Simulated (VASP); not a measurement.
# TiHgO3 (R-3c) in VASP: notebook

Runs on TiHgO3. Level: r2SCAN. Tasks: single point.

Program: VASP 6.6.1. These are calculated values, not measurements. Logs are shortened: lines on timing, memory, paths and dates and some standing lists are left out, and cuts for length are marked.

## 1. The cell of the first run

It takes space group R-3c (No. 167, trigonal). The conventional cell has a = 5.429 Å, b = 5.429 Å, c = 13.826 Å, α = 90.00°, β = 90.00°, γ = 120.00°. Ti (site symmetry -3) has 6 O at 2.00 Å within 2.6 Å. Within 3.0 Å of Hg (site symmetry 32) lie 9 O at 2.26 to 2.82 Å. Within 2.6 Å of O (site symmetry 2) lie 2 Ti at 2.00 Å and 1 Hg at 2.26 Å.

## 2. Single point, r2SCAN (11.76 Å³/atom)

File POSCAR:

```
TiHgO3
1.0
    2.7142591348      1.5670782421      4.6086677602
   -2.7142591348      1.5670782421      4.6086677602
    0.0000000000     -3.1341564842      4.6086677602
Ti Hg O
2 2 6
Direct
    0.0000000000      0.0000000000      0.0000000000
    0.5000000000      0.5000000000      0.5000000000
    0.2500000000      0.2500000000      0.2500000000
    0.7500000000      0.7500000000      0.7500000000
    0.6667590172      0.8332409828      0.2500000000
    0.2500000000      0.6667590172      0.8332409828
    0.8332409828      0.2500000000      0.6667590172
    0.7500000000      0.3332409828      0.1667590172
    0.3332409828      0.1667590172      0.7500000000
    0.1667590172      0.7500000000      0.3332409828
```

File INCAR.step1:

```
SYSTEM = TiHgO3
PREC = Accurate ; ENCUT = 520
ISMEAR = 0 ; SIGMA = 0.02
LREAL = .False. ; LASPH = .True.
NELM = 60 ; NBANDS = 53
GGA = PE ; ALGO = Normal
EDIFF = 1E-4 ; LWAVE = .True.
LCHARG = .False.
```

File INCAR.step2:

```
SYSTEM = TiHgO3
PREC = Accurate ; ENCUT = 520
EDIFF = 1E-7 ; ISMEAR = 0
SIGMA = 0.02 ; LREAL = .False.
LASPH = .True. ; NELM = 60
ALGO = Normal ; ISIF = 2
LWAVE = .False. ; LCHARG = .False.
METAGGA = R2SCAN ; LMIXTAU = .True.
NBANDS = 53 ; ISTART = 1
```

File KPOINTS:

```
regular mesh
0
Gamma
  6 6 6
  0 0 0
```

Potentials or basis: VASP PAW PBE potentials, release 64 (Ti_sv, Hg, O).

Launch:

```console
> cat potpaw_PBE.64/Ti_sv/POTCAR potpaw_PBE.64/Hg/POTCAR potpaw_PBE.64/O/POTCAR > POTCAR
> cp INCAR.step1 INCAR
> mpirun -np 1 vasp_std > vasp.out
> cp INCAR.step2 INCAR
> mpirun -np 1 vasp_std > vasp.out
```

OUTCAR:

```text
SYSTEM = TiHgO3
   PREC = Accurate
   ENCUT = 520
   EDIFF = 1E-7
   ISMEAR = 0
   LREAL = .False.
   LASPH = .True.
   NELM = 60
   ISIF = 2
   METAGGA = R2SCAN
   ISTART = 1

 ion  position               nearest neighbor table
   1  0.000  0.000  0.000-   5 2.00   9 2.00   7 2.00  10 2.00   6 2.00   8 2.00   4 3.34   3 3.34
                             4 3.34   4 3.34   3 3.34   3 3.34
   2  0.500  0.500  0.500-   5 2.00   9 2.00   8 2.00   6 2.00   7 2.00  10 2.00   3 3.34   4 3.34
                             3 3.34   3 3.34   4 3.34   4 3.34
   3  0.250  0.250  0.250-   6 2.26   7 2.26   5 2.26   9 2.82   9 2.82   8 2.82  10 2.82  10 2.82
                             8 2.82   2 3.34   1 3.34   2 3.34   1 3.34   2 3.34   1 3.34
   4  0.750  0.750  0.750-   8 2.26  10 2.26   9 2.26   5 2.82   5 2.82   7 2.82   6 2.82   7 2.82
                             6 2.82   1 3.34   2 3.34   1 3.34   2 3.34   1 3.34   2 3.34
   5  0.667  0.833  0.250-   1 2.00   2 2.00   3 2.26   4 2.82   4 2.82
   6  0.250  0.667  0.833-   2 2.00   1 2.00   3 2.26   4 2.82   4 2.82
   7  0.833  0.250  0.667-   1 2.00   2 2.00   3 2.26   4 2.82   4 2.82
   8  0.750  0.333  0.167-   2 2.00   1 2.00   4 2.26   3 2.82   3 2.82
   9  0.333  0.167  0.750-   1 2.00   2 2.00   4 2.26   3 2.82   3 2.82
  10  0.167  0.750  0.333-   1 2.00   2 2.00   4 2.26   3 2.82   3 2.82

  LATTYP: Found a trigonal (rhomboedric) cell.
 ALAT       =     5.5733971141
 COS(alpha) =     0.5256568480

  Lattice vectors:

 A1 = (   2.7142591348,   1.5670782421,   4.6086677602)
 A2 = (  -2.7142591348,   1.5670782421,   4.6086677602)
 A3 = (   0.0000000000,  -3.1341564842,   4.6086677602)

Analysis of symmetry for initial positions (statically):
=====================================================================
 Subroutine PRICEL returns:
 Original cell was already a primitive cell.

 Routine SETGRP: Setting up the symmetry group for a
 trigonal (rhombohedral) supercell.

 Subroutine GETGRP returns: Found 12 space group operations
 (whereof  6 operations were pure point group operations)
 out of a pool of 12 trial point group operations.

The static configuration has the point symmetry S_6 .
 The point group associated with its full space group is D_3d.

Analysis of symmetry for dynamics (positions and initial velocities):
=====================================================================
 Subroutine PRICEL returns:
 Original cell was already a primitive cell.

 Routine SETGRP: Setting up the symmetry group for a
 trigonal (rhombohedral) supercell.

 Subroutine GETGRP returns: Found 12 space group operations
 (whereof  6 operations were pure point group operations)
 out of a pool of 12 trial point group operations.

The dynamic configuration has the point symmetry S_6 .
 The point group associated with its full space group is D_3d.

 Subroutine INISYM returns: Found 12 space group operations
 (whereof  6 operations are pure point group operations),
 and found     1 'primitive' translations

----------------------------------------------------------------------------------------

                                     Primitive cell

  volume of cell :     117.6166

  direct lattice vectors                    reciprocal lattice vectors
     2.714259135  1.567078242  4.608667760     0.184212330  0.106355038  0.072327482
    -2.714259135  1.567078242  4.608667760    -0.184212330  0.106355038  0.072327482
     0.000000000 -3.134156484  4.608667760     0.000000000 -0.212710077  0.072327482

  length of vectors
     5.573397114  5.573397114  5.573397114     0.224670517  0.224670517  0.224670517

  position of ions in fractional coordinates (direct lattice)
     0.000000000  0.000000000  0.000000000
     0.500000000  0.500000000  0.500000000
     0.250000000  0.250000000  0.250000000
     0.750000000  0.750000000  0.750000000
     0.666759017  0.833240983  0.250000000
     0.250000000  0.666759017  0.833240983
     0.833240983  0.250000000  0.666759017
     0.750000000  0.333240983  0.166759017
     0.333240983  0.166759017  0.750000000
     0.166759017  0.750000000  0.333240983

  ion indices of the primitive-cell ions
   primitive index   ion index
                 1           1
                 2           2
                 3           3
                 4           4
                 5           5
                 6           6
                 7           7
                 8           8
                 9           9
                10          10

----------------------------------------------------------------------------------------

 KPOINTS: regular mesh

Automatic generation of k-mesh.
 Grid dimensions read from file:
 generate k-points for:    6    6    6

 Generating k-lattice:

  Cartesian coordinates                     Fractional coordinates (reciprocal lattice)
     0.030702055  0.017725840  0.012054580     0.166666667  0.000000000  0.000000000
    -0.030702055  0.017725840  0.012054580     0.000000000  0.166666667  0.000000000
     0.000000000 -0.035451679  0.012054580     0.000000000  0.000000000  0.166666667

  Length of vectors
     0.037445086  0.037445086  0.037445086

  Shift w.r.t. Gamma in fractional coordinates (k-lattice)
     0.000000000  0.000000000  0.000000000

 Subroutine IBZKPT returns following result:
 ===========================================

 Found     32 irreducible k-points:

 Following reciprocal coordinates:
            Coordinates               Weight
  0.000000  0.000000  0.000000      1.000000
  0.166667  0.000000 -0.000000      6.000000
  0.333333  0.000000 -0.000000      6.000000
  0.500000  0.000000  0.000000      3.000000
  0.166667  0.166667 -0.000000      6.000000
  0.333333  0.166667  0.000000     12.000000
[... 16 lines left out ...]
  0.500000  0.500000  0.166667      6.000000
 -0.333333  0.500000  0.166667     12.000000
 [... further k-points ...]
   k-points           NKPTS =     32   k-points in BZ     NKDIM =     32   number of bands    NBANDS=     53
   number of dos      NEDOS =    301   number of ions     NIONS =     10
   total plane-waves  NPLWV =  74088
   dimension x,y,z NGX =    42 NGY =   42 NGZ =   42
   dimension x,y,z NGXF=    84 NGYF=   84 NGZF=   84
   ions per type =               2   2   6
   NGX,Y,Z   is equivalent  to a cutoff of  12.53, 12.53, 12.53 a.u.
   NGXF,Y,Z  is equivalent  to a cutoff of  25.06, 25.06, 25.06 a.u.
 SYSTEM =  TiHgO3
   PREC   = accura    normal or accurate (medium, high low for compatibility)
   ISTART =      1    job   : 0-new  1-cont  2-samecut
   ICHARG =      0    charge: 1-file 2-atom 10-const
   ISPIN  =      1    spin polarized calculation?
   LNONCOLLINEAR =      F non collinear calculations
   LSORBIT =      F    spin-orbit coupling
   LASPH  =      T    aspherical Exc in radial PAW
   ENCUT  =  520.0 eV  38.22 Ry    6.18 a.u.  10.36 10.36 10.36*2*pi/ulx,y,z
   NELM   =     60;   NELMIN=  2; NELMDL=  0     # of ELM steps
   EDIFF  = 0.1E-06   stopping-criterion for ELM
   LREAL  =      F    real-space projection
   EDIFFG = 0.1E-05   stopping-criterion for IOM
   NSW    =      0    number of steps for IOM
   IBRION =     -1    ionic relax: 0-MD 1-quasi-New 2-CG
   NFREE  =      0    steps in history (QN), initial steepest desc. (CG)
   ISIF   =      2    stress and relaxation
   ISYM   =      2    0-nonsym 1-usesym 2-fastsym
   POTIM  = 0.5000    time-step for ionic-motion
   TEBEG  =    0.0;   TEEND  =   0.0 temperature during run
   PSTRESS=    0.0 pullay stress
   NELECT =      84.0000    total number of electrons
   NUPDOWN=      -1.0000    fix difference up-down
   EMIN   =  10.00;   EMAX   =-10.00  energy-range for DOS
   EFERMI =   0.00;   METHOD = LEGACY
   ISMEAR =     0;   SIGMA  =   0.02  broadening in eV -4-tet -1-fermi 0-gaus
   EFERMI_NEDOS =   21; number of points for ismear=-14 and -15
   IALGO  =     38    algorithm
   IMIX   =      4    mixing-type and parameters
     AMIX     =   0.40;   BMIX     =  1.00
     AMIX_MAG =   1.60;   BMIX_MAG =  1.00
  volume/ion in A,a.u.               =      11.76        79.37
  Fermi-wavevector in a.u.,A,eV,Ry     =   1.463339  2.765310 29.134999  2.141362
  Thomas-Fermi vector in A             =   2.579446
   LORBIT       =      0    0 simple, 1 ext, 2 COOP (PROOUT), +10 PAW based schemes
   METAGGA = R2SCAN    functional components
   LHFCALC =     F    Hartree Fock is set to
   AEXX    =    0.0000 exact exchange contribution
   IVDW    =     0    specifies the selected vdW correction
   LEPSILON=     F    determine dielectric tensor
   LRPA    =     F    only Hartree local field effects (RPA)
 non-spin polarized calculation
 Gauss-broadening in eV      SIGMA  =   0.02
  energy-cutoff  :      520.00
  volume of cell :      117.62
 maximum number of plane-waves:      3184
 NGX is ok and might be reduce to    42
   NGX = 21   NGY = 21   NGZ = 21

 number of electron      83.9999990 magnetization

 Free energy of the ion-electron system (eV)
  ---------------------------------------------------
  ext. energy  EPLUGINS =         0.00000000
  ---------------------------------------------------
  free energy    TOTEN  =      -181.30006686 eV

  energy without entropy =     -181.30006686  energy(sigma->0) =     -181.30006686

 E-fermi :   3.5026     XC(G=0): -12.3040

 val. band max:        3.3067567261   @ k =   0.0000   0.0000   0.0000
 cond. band min:       5.0516388139   @ k =   0.0000   0.0000   0.0000
 fundamental gap:      1.7448820878
 Fermi energy:         3.5026263299

 k-point     1 :       0.0000    0.0000    0.0000
  band No.  band energies     occupation
      1     -55.8927      2.00000
      2     -55.8880      2.00000
      3     -31.1045      2.00000
      4     -31.1045      2.00000
      5     -31.0681      2.00000
      6     -31.0450      2.00000
[... 45 lines left out ...]
     52       7.9705      0.00000
     53      10.8749      0.00000
[... 1286 lines left out ...]
     52       8.7209      0.00000
     53       9.5615      0.00000

 [... further k-points ...]

------------------------ aborting loop because EDIFF is reached ----------------------------------------

  FORCE on cell =-STRESS in cart. coord.  units (eV):
  Direction    XX          YY          ZZ          XY          YZ          ZX
  --------------------------------------------------------------------------------------
  -------------------------------------------------------------------------------------
  Total       -3.0004642     -3.0004642     -3.3680838      0.0000000      0.0000000     -0.0000000
  in kB      -40.8724236    -40.8724236    -45.8801499      0.0000000      0.0000000     -0.0000000
  external PRESSURE =     -42.5416657 kB  Pullay stress =       0.0000000 kB

 VOLUME and BASIS-vectors are now :
 -----------------------------------------------------------------------------
  energy-cutoff  :      520.00
  volume of cell :      117.62
      direct lattice vectors                 reciprocal lattice vectors
     2.714259135  1.567078242  4.608667760     0.184212330  0.106355038  0.072327482
    -2.714259135  1.567078242  4.608667760    -0.184212330  0.106355038  0.072327482
     0.000000000 -3.134156484  4.608667760     0.000000000 -0.212710077  0.072327482

 POSITION                                       TOTAL-FORCE (eV/Angst)
 -----------------------------------------------------------------------------------
      0.00000      0.00000      0.00000        -0.000000      0.000000      0.000000
      0.00000      0.00000      6.91300        -0.000000      0.000000      0.000000
      0.00000      0.00000      3.45650        -0.000000      0.000000      0.000000
      0.00000      0.00000     10.36950        -0.000000     -0.000000      0.000000
     -0.45188      1.56708      8.06517         0.044007      0.000000     -0.000000
     -1.13119     -1.17487      8.06517        -0.022003      0.038111      0.000000
      1.58307     -0.39220      8.06517        -0.022003     -0.038111      0.000000
      1.13119      1.17487      5.76083         0.022003     -0.038111      0.000000
      0.45188     -1.56708      5.76083        -0.044007     -0.000000     -0.000000
     -1.58307      0.39220      5.76083         0.022003      0.038111      0.000000
 -----------------------------------------------------------------------------------
    total drift:                                0.000000      0.000000      0.000000

  FREE ENERGIE OF THE ION-ELECTRON SYSTEM (eV)
  ---------------------------------------------------
  free  energy   TOTEN  =      -181.3000668558 eV

  energy  without entropy=     -181.3000668558  energy(sigma->0) =     -181.30006686
```

Run time: 9.9 min. Hardware: 1 thread of AMD EPYC 9R45 (Zen 5), shared host; peak memory 0.36 GiB.

Results:

```
Free energy            : -181.3001 eV
Pressure               : -4.3 GPa
Largest force          : 0.044 eV/Å
Band gap on the k mesh : 1.74 eV
```

Forces on the atoms (eV/Å):
```
Ti   0.000  0.000  0.000
Ti   0.000  0.000  0.000
Hg   0.000  0.000  0.000
Hg   0.000  0.000  0.000
O    0.044  0.000  0.000
O   -0.022  0.038  0.000
O   -0.022 -0.038  0.000
O    0.022 -0.038  0.000
O   -0.044  0.000  0.000
O    0.022  0.038  0.000
```

Caveat: the cell stands under tension; the PAW data sets were made with another functional, which shifts forces and pressure a little; spin-orbit coupling is left out, which moves the levels of the heavy elements.

## 3. Single point, r2SCAN (12.10 Å³/atom)

This run uses another cell than the first one, of 12.10 Å³/atom.

File POSCAR:

```
TiHgO3
1.0
    2.7355935936      1.5793956977      4.6692110180
   -2.7355935936      1.5793956977      4.6692110180
    0.0000000000     -3.1587913953      4.6692110180
Ti Hg O
2 2 6
Direct
    0.0000000000      0.0000000000      0.0000000000
    0.5000000000      0.5000000000      0.5000000000
    0.2500000000      0.2500000000      0.2500000000
    0.7500000000      0.7500000000      0.7500000000
    0.6667791661      0.8332208339      0.2500000000
    0.2500000000      0.6667791661      0.8332208339
    0.8332208339      0.2500000000      0.6667791661
    0.7500000000      0.3332208339      0.1667791661
    0.3332208339      0.1667791661      0.7500000000
    0.1667791661      0.7500000000      0.3332208339
```

File INCAR.step1:

```
PREC     = Accurate       # precision mode
ENCUT    = 520            # plane-wave cutoff, eV
ISMEAR   = 0              # smearing method
SIGMA    = 0.02           # smearing width, eV
LREAL    = False          # projectors in reciprocal space
LASPH    = True           # aspherical terms in the spheres
NELM     = 100            # most SCF steps
NBANDS   = 53             # bands
GGA      = PE             # functional
ALGO     = Normal         # electronic algorithm
EDIFF    = 1E-4           # SCF threshold, eV
LWAVE    = True           # write WAVECAR
LCHARG   = False          # write CHGCAR
```

File INCAR.step2:

```
PREC     = Accurate       # precision mode
ENCUT    = 520            # plane-wave cutoff, eV
EDIFF    = 1E-7           # SCF threshold, eV
ISMEAR   = 0              # smearing method
SIGMA    = 0.02           # smearing width, eV
LREAL    = False          # projectors in reciprocal space
LASPH    = True           # aspherical terms in the spheres
NELM     = 100            # most SCF steps
ALGO     = Normal         # electronic algorithm
ISIF     = 2              # what is computed and relaxed
LWAVE    = False          # write WAVECAR
LCHARG   = True           # write CHGCAR
METAGGA  = R2SCAN         # meta-GGA
LMIXTAU  = True         
LELF     = True           # ELF
LVHAR    = True         
NBANDS   = 53             # bands
ISTART   = 1
```

File KPOINTS:

```
regular mesh
0
Gamma
  6 6 6
```

Potentials or basis: VASP PAW PBE potentials, release 64 (Ti_sv, Hg, O).

Launch:

```console
> cat potpaw_PBE.64/Ti_sv/POTCAR potpaw_PBE.64/Hg/POTCAR potpaw_PBE.64/O/POTCAR > POTCAR
> cp INCAR.step1 INCAR
> mpirun -np 1 vasp_std > vasp.out
> cp INCAR.step2 INCAR
> mpirun -np 1 vasp_std > vasp.out
```

Run time: 8.9 min. Hardware: 1 thread of AMD EPYC 9R45 (Zen 5), shared host; peak memory 0.37 GiB.

The run converged. Its results:

```yaml
Free_energy: -181.1593 eV
Pressure: -9.2 GPa
Largest_force: 0.038 eV/Å
Band_gap_on_the_k_mesh: 1.67 eV
```

Forces in eV/Å, atoms in the order of the input:
```
Ti   0.000  0.000  0.000
Ti   0.000  0.000  0.000
Hg   0.000  0.000  0.000
Hg   0.000  0.000  0.000
O    0.038  0.000  0.000
O   -0.019  0.033  0.000
O   -0.019 -0.033  0.000
O    0.019 -0.033  0.000
O   -0.038  0.000  0.000
O    0.019  0.033  0.000
```

Stress tensor (GPa, compression positive):
```
-9.01  0.00  0.00
 0.00 -9.01  0.00
 0.00  0.00 -9.49
```

Levels at points of the mesh, in eV from the valence-band top:
| k point | band 38 | band 39 | band 40 | band 41 | band 42 | band 43 | band 44 | band 45 | band 46 | band 47 |
| --- | --- | --- | --- | --- | --- | --- | --- | --- | --- | --- |
| (0.00, 0.00, 0.00) | -0.66 | -0.49 | -0.49 | 0.00 | 0.00 | 1.67 | 2.24 | 2.24 | 2.31 | 3.06 |
| (0.50, 0.00, 0.00) | -0.69 | -0.63 | -0.63 | -0.47 | -0.47 | 2.54 | 2.54 | 3.16 | 3.16 | 3.35 |
| (0.50, 0.50, 0.00) | -1.30 | -0.77 | -0.62 | -0.49 | -0.43 | 2.17 | 2.69 | 3.15 | 3.33 | 3.62 |
| (0.50, 0.50, 0.50) | -1.10 | -0.43 | -0.43 | -0.43 | -0.43 | 2.65 | 2.65 | 3.31 | 3.31 | 3.31 |

Caveat: the cell stands under tension; the PAW data sets were made with another functional, which shifts forces and pressure a little; spin-orbit coupling is left out, which moves the levels of the heavy elements.
